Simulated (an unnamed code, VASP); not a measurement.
ScHg in VASP and in the unnamed code

The input INCAR:

```
SYSTEM = ScHg
  PREC = Accurate
  ENCUT = 600
  EDIFF = 1E-6
  ISMEAR = 0
  SIGMA = 0.1
  LREAL = .False.
  LASPH = .True.
  NELM = 100
  ALGO = Normal
  ISIF = 3
  LWAVE = .False.
  LCHARG = .False.
  GGA = PS
  IBRION = 2
  NSW = 70
  EDIFFG = -0.005
```

KPOINTS

```
regular mesh
0
Gamma
  12 12 12
  0 0 0
```

Contents of POSCAR:

```
ScHg
1.0
    3.5245126073      0.0000000000      0.0000000000
    0.0000000000      3.5245126073      0.0000000000
    0.0000000000      0.0000000000      3.5245126073
Sc Hg
1 1
Direct
    0.5000000000      0.5000000000      0.5000000000
    0.0000000000      0.0000000000      0.0000000000
```

Input for the unnamed code:

```yaml
crystal:
  lattice:
    - [3.5245126073, 0.0, 0.0]
    - [0.0, 3.5245126073, 0.0]
    - [0.0, 0.0, 3.5245126073]
  atoms:
    - { symbol: Sc, position: [0.5, 0.5, 0.5] }
    - { symbol: Hg, position: [0.0, 0.0, 0.0] }
basis:
  ecutwfc: 420
kpoints:
  mp_grid: { grid: [12, 12, 12] }
hamiltonian:
  xc: pbesol
scf:
  occupations: { method: gaussian, width: 0.1 }
output:
  forces: true
  stress: true
  eigenvalues: true
relax:
  adjacent_minimum: "off"
  f_tol: 0.005
  max_steps: 50
  cell: { stress_tol: 0.05 }
```

Alike in both runs: task relaxation of cell and atoms; functional PBEsol; k mesh 12 × 12 × 12; occupations gaussian, width 0.1 eV; no spin polarisation.

|  | VASP | unnamed code |
| --- | --- | --- |
| version | VASP 6.6.1 | unnamed code |
| potentials or method | VASP PAW PBE potentials, release 64 (Sc_sv, Hg), cutoff 600 eV | scalar-relativistic, plane waves, PAW |
| valence electrons in the cell | 23 | 31 |

|  | VASP | unnamed code | unnamed code less VASP |
| --- | --- | --- | --- |
| gap on the k mesh at the Fermi level, each at its own relaxed structure (eV) | none | none | - |
| relaxed volume (Å³/atom) | 20.91 | 20.84 | -0.067 |
| relaxed cell length with the largest relative difference (Å) | 3.471 | 3.467 | -0.0037 |

VASP's potentials were made for PBE, not for PBEsol. A gap of «none» marks a metal or a gap that the smearing closes. VASP's potentials hold 23 valence electrons a cell and the unnamed code's 31, so a difference there can come from the potentials and not from the codes.

Spin-orbit coupling is off throughout.
